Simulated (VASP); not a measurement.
# Cs8Pb8Br23 (a cell with a defect) in VASP: single point with PBE

Aim: the single point of Cs8Pb8Br23 (a cell with a defect) with PBE.

Program: VASP 6.6.1. These are calculated values, not measurements. Logs are shortened: lines on timing, memory, paths and dates and some standing lists are left out, and cuts for length are marked.

### 1 The cell of the first run

The cell holds a defect, 39 atoms: a = 11.740 Å, b = 11.740 Å, c = 11.740 Å, α = 90.00°, β = 90.00°, γ = 90.00°.

### 2 Single point, PBE

INCAR

```
ALGO = Normal
EDIFF = 1E-6
ENCUT = 520
GGA = PE
ISIF = 2
ISMEAR = 0
KPAR = 2
LASPH = T
LCHARG = F
LREAL = Auto
LWAVE = F
NBANDS = 198
NCORE = 2
NELECT = 346.0
NELM = 80
PREC = Accurate
SIGMA = 0.01
```

KPOINTS

```
k-points
0
Gamma
  2 2 2
```

POSCAR

```
Cs8Pb8Br23
1.0
   11.7400000000      0.0000000000      0.0000000000
    0.0000000000     11.7400000000      0.0000000000
    0.0000000000      0.0000000000     11.7400000000
Cs Pb Br
8 8 23
Direct
    0.0000000000     -0.0120097401     -0.0120097401
    0.0000000000     -0.0120097401      0.5120097401
    0.0000000000      0.5120097401     -0.0120097401
    0.0000000000      0.5120097401      0.5120097401
    0.5000000000      0.0354575773      0.0354575773
    0.5000000000      0.0354575773      0.4645424227
    0.5000000000      0.4645424227      0.0354575773
    0.5000000000      0.4645424227      0.4645424227
    0.1580636635      0.2500000000      0.2500000000
    0.2472220422      0.2500000000      0.7500000000
    0.2472220422      0.7500000000      0.2500000000
    0.2536167604      0.7500000000      0.7500000000
    0.8419363365      0.2500000000      0.2500000000
    0.7527779578      0.2500000000      0.7500000000
    0.7527779578      0.7500000000      0.2500000000
    0.7463832396      0.7500000000      0.7500000000
    0.0000000000      0.2500000000      0.7500000000
    0.0000000000      0.7500000000      0.2500000000
    0.0000000000      0.7500000000      0.7500000000
    0.5000000000      0.2500000000      0.2500000000
    0.5000000000      0.2500000000      0.7500000000
    0.5000000000      0.7500000000      0.2500000000
    0.5000000000      0.7500000000      0.7500000000
    0.2299477439      0.0032297064      0.2500000000
    0.2372079084     -0.0000894290      0.7500000000
    0.2299477439      0.4967702936      0.2500000000
    0.2372079084      0.5000894290      0.7500000000
    0.7700522561      0.0032297064      0.2500000000
    0.7627920916     -0.0000894290      0.7500000000
    0.7700522561      0.4967702936      0.2500000000
    0.7627920916      0.5000894290      0.7500000000
    0.2299477439      0.2500000000      0.0032297064
    0.2299477439      0.2500000000      0.4967702936
    0.2372079084      0.7500000000     -0.0000894290
    0.2372079084      0.7500000000      0.5000894290
    0.7700522561      0.2500000000      0.0032297064
    0.7700522561      0.2500000000      0.4967702936
    0.7627920916      0.7500000000     -0.0000894290
    0.7627920916      0.7500000000      0.5000894290
```

Potentials or basis: VASP PAW PBE potentials, release 64 (Cs_sv, Pb_d, Br).

Command:

```bash
cat potpaw_PBE.64/Cs_sv/POTCAR potpaw_PBE.64/Pb_d/POTCAR potpaw_PBE.64/Br/POTCAR > POTCAR
mpirun -np 4 vasp_std > vasp.out
```

OUTCAR:

```text
EDIFF = 1E-6
   ENCUT = 520
   GGA = PE
   ISIF = 2
   ISMEAR = 0
   LASPH = T
   LREAL = Auto
   NELECT = 346.0
   NELM = 80
   PREC = Accurate

 ion  position               nearest neighbor table
   1  0.000  0.988  0.988-
   2  0.000  0.988  0.512-
   3  0.000  0.512  0.988-
   4  0.000  0.512  0.512-
   5  0.500  0.035  0.035-
   6  0.500  0.035  0.465-
   7  0.500  0.465  0.035-
   8  0.500  0.465  0.465-
   9  0.158  0.250  0.250-  24 3.02  26 3.02  32 3.02  33 3.02  13 3.71
  10  0.247  0.250  0.750-  17 2.90  25 2.94  27 2.94  21 2.97  32 2.98  33 2.98
  11  0.247  0.750  0.250-  18 2.90  34 2.94  35 2.94  22 2.97  24 2.98  26 2.98
  12  0.254  0.750  0.750-  23 2.89  25 2.94  27 2.94  34 2.94  35 2.94  19 2.98
  13  0.842  0.250  0.250-  28 3.02  30 3.02  36 3.02  37 3.02   9 3.71
  14  0.753  0.250  0.750-  17 2.90  29 2.94  31 2.94  21 2.97  36 2.98  37 2.98
  15  0.753  0.750  0.250-  18 2.90  38 2.94  39 2.94  22 2.97  28 2.98  30 2.98
  16  0.746  0.750  0.750-  23 2.89  29 2.94  31 2.94  38 2.94  39 2.94  19 2.98
  17  0.000  0.250  0.750-  10 2.90  14 2.90
  18  0.000  0.750  0.250-  11 2.90  15 2.90
  19  0.000  0.750  0.750-  12 2.98  16 2.98
  20  0.500  0.250  0.250-
  21  0.500  0.250  0.750-  10 2.97  14 2.97
  22  0.500  0.750  0.250-  11 2.97  15 2.97
  23  0.500  0.750  0.750-  12 2.89  16 2.89
  24  0.230  0.003  0.250-  11 2.98   9 3.02
  25  0.237  1.000  0.750-  10 2.94  12 2.94
  26  0.230  0.497  0.250-  11 2.98   9 3.02
[... 11 lines left out ...]
  38  0.763  0.750  1.000-  15 2.94  16 2.94
  39  0.763  0.750  0.500-  15 2.94  16 2.94

  LATTYP: Found a simple cubic cell.
 ALAT       =    11.7400000000

  Lattice vectors:

 A1 = (  11.7400000000,   0.0000000000,   0.0000000000)
 A2 = (   0.0000000000,  11.7400000000,   0.0000000000)
 A3 = (   0.0000000000,   0.0000000000,  11.7400000000)

Analysis of symmetry for initial positions (statically):
=====================================================================
 Subroutine PRICEL returns:
 Original cell was already a primitive cell.

 Routine SETGRP: Setting up the symmetry group for a
 simple cubic supercell.

 Subroutine GETGRP returns: Found 16 space group operations
 (whereof  4 operations were pure point group operations)
 out of a pool of 48 trial point group operations.

The static configuration has the point symmetry C_2v.
 The point group associated with its full space group is D_4h.

Analysis of symmetry for dynamics (positions and initial velocities):
=====================================================================
 Subroutine PRICEL returns:
 Original cell was already a primitive cell.

 Routine SETGRP: Setting up the symmetry group for a
 simple cubic supercell.

 Subroutine GETGRP returns: Found 16 space group operations
 (whereof  4 operations were pure point group operations)
 out of a pool of 48 trial point group operations.

The dynamic configuration has the point symmetry C_2v.
 The point group associated with its full space group is D_4h.

 Subroutine INISYM returns: Found 16 space group operations
 (whereof  4 operations are pure point group operations),
 and found     1 'primitive' translations

----------------------------------------------------------------------------------------

                                     Primitive cell

  volume of cell :    1618.0960

  direct lattice vectors                    reciprocal lattice vectors
    11.740000000  0.000000000  0.000000000     0.085178876  0.000000000  0.000000000
     0.000000000 11.740000000  0.000000000     0.000000000  0.085178876  0.000000000
     0.000000000  0.000000000 11.740000000     0.000000000  0.000000000  0.085178876

  length of vectors
    11.740000000 11.740000000 11.740000000     0.085178876  0.085178876  0.085178876

  position of ions in fractional coordinates (direct lattice)
     0.000000000  0.987990260  0.987990260
     0.000000000  0.987990260  0.512009740
     0.000000000  0.512009740  0.987990260
     0.000000000  0.512009740  0.512009740
     0.500000000  0.035457577  0.035457577
     0.500000000  0.035457577  0.464542423
[... 31 lines left out ...]
     0.762792092  0.750000000  0.999910571
     0.762792092  0.750000000  0.500089429

  ion indices of the primitive-cell ions
   primitive index   ion index
                 1           1
                 2           2
                 3           3
                 4           4
                 5           5
                 6           6
[... 31 lines left out ...]
                38          38
                39          39

----------------------------------------------------------------------------------------

 KPOINTS: k-points

Automatic generation of k-mesh.
 Grid dimensions read from file:
 generate k-points for:    2    2    2

 Generating k-lattice:

  Cartesian coordinates                     Fractional coordinates (reciprocal lattice)
     0.042589438  0.000000000  0.000000000     0.500000000  0.000000000  0.000000000
     0.000000000  0.042589438  0.000000000     0.000000000  0.500000000  0.000000000
     0.000000000  0.000000000  0.042589438     0.000000000  0.000000000  0.500000000

  Length of vectors
     0.042589438  0.042589438  0.042589438

  Shift w.r.t. Gamma in fractional coordinates (k-lattice)
     0.000000000  0.000000000  0.000000000

 Subroutine IBZKPT returns following result:
 ===========================================

 Found      6 irreducible k-points:

 Following reciprocal coordinates:
            Coordinates               Weight
  0.000000  0.000000  0.000000      1.000000
  0.500000  0.000000  0.000000      1.000000
  0.000000  0.500000  0.000000      2.000000
  0.500000  0.500000  0.000000      2.000000
  0.000000  0.500000  0.500000      1.000000
  0.500000  0.500000  0.500000      1.000000
   k-points           NKPTS =      6   k-points in BZ     NKDIM =      6   number of bands    NBANDS=    198
   number of dos      NEDOS =    301   number of ions     NIONS =     39
   total plane-waves  NPLWV = 729000
   dimension x,y,z NGX =    90 NGY =   90 NGZ =   90
   dimension x,y,z NGXF=   180 NGYF=  180 NGZF=  180
   ions per type =               8   8  23
   NGX,Y,Z   is equivalent  to a cutoff of  12.74, 12.74, 12.74 a.u.
   NGXF,Y,Z  is equivalent  to a cutoff of  25.49, 25.49, 25.49 a.u.
 SYSTEM =  unknown system
   PREC   = accura    normal or accurate (medium, high low for compatibility)
   ISTART =      0    job   : 0-new  1-cont  2-samecut
   ICHARG =      2    charge: 1-file 2-atom 10-const
   ISPIN  =      1    spin polarized calculation?
   LNONCOLLINEAR =      F non collinear calculations
   LSORBIT =      F    spin-orbit coupling
   LASPH  =      T    aspherical Exc in radial PAW
   ENCUT  =  520.0 eV  38.22 Ry    6.18 a.u.  21.83 21.83 21.83*2*pi/ulx,y,z
   NELM   =     80;   NELMIN=  2; NELMDL= -5     # of ELM steps
   EDIFF  = 0.1E-05   stopping-criterion for ELM
   LREAL  =      T    real-space projection
   EDIFFG = 0.1E-04   stopping-criterion for IOM
   NSW    =      0    number of steps for IOM
   IBRION =     -1    ionic relax: 0-MD 1-quasi-New 2-CG
   NFREE  =      0    steps in history (QN), initial steepest desc. (CG)
   ISIF   =      2    stress and relaxation
   ISYM   =      2    0-nonsym 1-usesym 2-fastsym
   POTIM  = 0.5000    time-step for ionic-motion
   TEBEG  =    0.0;   TEEND  =   0.0 temperature during run
   PSTRESS=    0.0 pullay stress
   NELECT =     346.0000    total number of electrons
   NUPDOWN=      -1.0000    fix difference up-down
   EMIN   =  10.00;   EMAX   =-10.00  energy-range for DOS
   EFERMI =   0.00;   METHOD = LEGACY
   ISMEAR =     0;   SIGMA  =   0.01  broadening in eV -4-tet -1-fermi 0-gaus
   EFERMI_NEDOS =   21; number of points for ismear=-14 and -15
   IALGO  =     38    algorithm
   IMIX   =      4    mixing-type and parameters
     AMIX     =   0.40;   BMIX     =  1.00
     AMIX_MAG =   1.60;   BMIX_MAG =  1.00
  volume/ion in A,a.u.               =      41.49       279.99
  Fermi-wavevector in a.u.,A,eV,Ry     =   0.978961  1.849968 13.039345  0.958365
  Thomas-Fermi vector in A             =   2.109777
   LORBIT       =      0    0 simple, 1 ext, 2 COOP (PROOUT), +10 PAW based schemes
   GGA     = PE    functional components
   LHFCALC =     F    Hartree Fock is set to
   AEXX    =    0.0000 exact exchange contribution
   IVDW    =     0    specifies the selected vdW correction
   LEPSILON=     F    determine dielectric tensor
   LRPA    =     F    only Hartree local field effects (RPA)
 non-spin polarized calculation
 Gauss-broadening in eV      SIGMA  =   0.01
  energy-cutoff  :      520.00
  volume of cell :     1618.10
 maximum number of plane-waves:     43588
 NGX is ok and might be reduce to    90
   NGX = 43   NGY = 43   NGZ = 43

 number of electron     345.9999991 magnetization

 Free energy of the ion-electron system (eV)
  ---------------------------------------------------
  ext. energy  EPLUGINS =         0.00000000
  ---------------------------------------------------
  free energy    TOTEN  =      -119.82335413 eV

  energy without entropy =     -119.82335413  energy(sigma->0) =     -119.82335413

 E-fermi :   2.6617     XC(G=0):  -7.5760

 val. band max:        2.6126741718   @ k =   0.5000   0.0000   0.0000
 cond. band min:       2.7823522172   @ k =   0.5000   0.0000   0.0000
 fundamental gap:      0.1696780453
 Fermi energy:         2.6616954276

 k-point     1 :       0.0000    0.0000    0.0000
  band No.  band energies     occupation
      1     -20.3838      2.00000
      2     -20.3799      2.00000
      3     -20.3799      2.00000
      4     -20.3766      2.00000
      5     -20.2624      2.00000
      6     -20.2609      2.00000
[... 1117 lines left out ...]
    184       4.7634      0.00000
    185       4.7962      0.00000
 [bands above 185 left out]

------------------------ aborting loop because EDIFF is reached ----------------------------------------

  FORCE on cell =-STRESS in cart. coord.  units (eV):
  Direction    XX          YY          ZZ          XY          YZ          ZX
  --------------------------------------------------------------------------------------
  -------------------------------------------------------------------------------------
  Total       15.9613804     17.8223404     17.8223404      0.0000000      0.0000000      0.0000000
  in kB       15.8043536     17.6470057     17.6470057      0.0000000      0.0000000      0.0000000
  external PRESSURE =      17.0327884 kB  Pullay stress =       0.0000000 kB

 VOLUME and BASIS-vectors are now :
 -----------------------------------------------------------------------------
  energy-cutoff  :      520.00
  volume of cell :     1618.10
      direct lattice vectors                 reciprocal lattice vectors
    11.740000000  0.000000000  0.000000000     0.085178876  0.000000000  0.000000000
     0.000000000 11.740000000  0.000000000     0.000000000  0.085178876  0.000000000
     0.000000000  0.000000000 11.740000000     0.000000000  0.000000000  0.085178876

 POSITION                                       TOTAL-FORCE (eV/Angst)
 -----------------------------------------------------------------------------------
      0.00000     11.59901     11.59901        -0.000000      0.001692      0.001692
      0.00000     11.59901      6.01099        -0.000000      0.001692     -0.001692
      0.00000      6.01099     11.59901        -0.000000     -0.001692      0.001692
      0.00000      6.01099      6.01099        -0.000000     -0.001692     -0.001692
      5.87000      0.41627      0.41627        -0.000000     -0.003328     -0.003328
      5.87000      0.41627      5.45373        -0.000000     -0.003328      0.003328
[... 31 lines left out ...]
      8.95518      8.80500     11.73895        -0.003382     -0.000000     -0.002431
      8.95518      8.80500      5.87105        -0.003382     -0.000000      0.002431
 -----------------------------------------------------------------------------------
    total drift:                               -0.000000      0.000000     -0.000000

  FREE ENERGIE OF THE ION-ELECTRON SYSTEM (eV)
  ---------------------------------------------------
  free  energy   TOTEN  =      -119.8233541264 eV

  energy  without entropy=     -119.8233541264  energy(sigma->0) =     -119.82335413
```

Run time: 11 min. Hardware: 4 MPI ranks of Intel Xeon Platinum 8559C (Emerald Rapids), shared host; peak memory 1.1 GiB.

Results:

- Free energy: -119.8234 eV
- Largest force: 0.007 eV/Å

Forces on the atoms (eV/Å):
```
Cs   0.000  0.002  0.002
Cs   0.000  0.002 -0.002
Cs   0.000 -0.002  0.002
Cs   0.000 -0.002 -0.002
Cs   0.000 -0.003 -0.003
Cs   0.000 -0.003  0.003
Cs   0.000  0.003 -0.003
Cs   0.000  0.003  0.003
Pb  -0.006  0.000  0.000
Pb  -0.007  0.000  0.000
Pb  -0.007  0.000  0.000
Pb   0.003  0.000  0.000
Pb   0.006  0.000  0.000
Pb   0.007  0.000  0.000
Pb   0.007  0.000  0.000
Pb  -0.003  0.000  0.000
Br   0.000  0.000  0.000
Br   0.000  0.000  0.000
Br   0.000  0.000  0.000
Br   0.000  0.000  0.000
Br   0.000  0.000  0.000
Br   0.000  0.000  0.000
Br   0.000  0.000  0.000
Br   0.000 -0.006  0.000
Br   0.003 -0.002  0.000
Br   0.000  0.006  0.000
Br   0.003  0.002  0.000
Br   0.000 -0.006  0.000
Br  -0.003 -0.002  0.000
Br   0.000  0.006  0.000
Br  -0.003  0.002  0.000
Br   0.000  0.000 -0.006
Br   0.000  0.000  0.006
Br   0.003  0.000 -0.002
Br   0.003  0.000  0.002
Br   0.000  0.000 -0.006
Br   0.000  0.000  0.006
Br  -0.003  0.000 -0.002
Br  -0.003  0.000  0.002
```

Levels at points of the mesh, in eV from the Fermi level:
```csv
k point,band 169,band 170,band 171,band 172,band 173,band 174,band 175,band 176,band 177,band 178
"(0.00, 0.00, 0.00)",-2.50,-2.50,-2.24,-1.71,-0.31,0.14,0.14,0.30,0.30,0.32
"(0.50, 0.00, 0.00)",-2.70,-2.61,-2.30,-2.19,-0.05,0.12,0.12,0.38,0.38,0.68
"(0.00, 0.50, 0.00)",-2.75,-2.61,-2.33,-2.09,-0.43,0.30,0.30,0.38,0.57,0.57
"(0.50, 0.50, 0.00)",-2.78,-2.77,-2.56,-2.54,-0.24,0.22,0.54,0.58,0.77,1.07
"(0.00, 0.50, 0.50)",-2.64,-2.63,-2.63,-2.61,-0.58,0.48,0.48,0.52,1.19,1.19
"(0.50, 0.50, 0.50)",-3.24,-2.87,-2.87,-2.58,-0.42,1.09,1.09,1.30,1.91,1.96
```

Caveat: the cell carries a net charge on a neutralising background, which shifts energy and pressure; the cell is charged against a uniform background, so pressure and absolute levels hang on convention; spin-orbit coupling is left out, which moves the levels of the heavy elements.
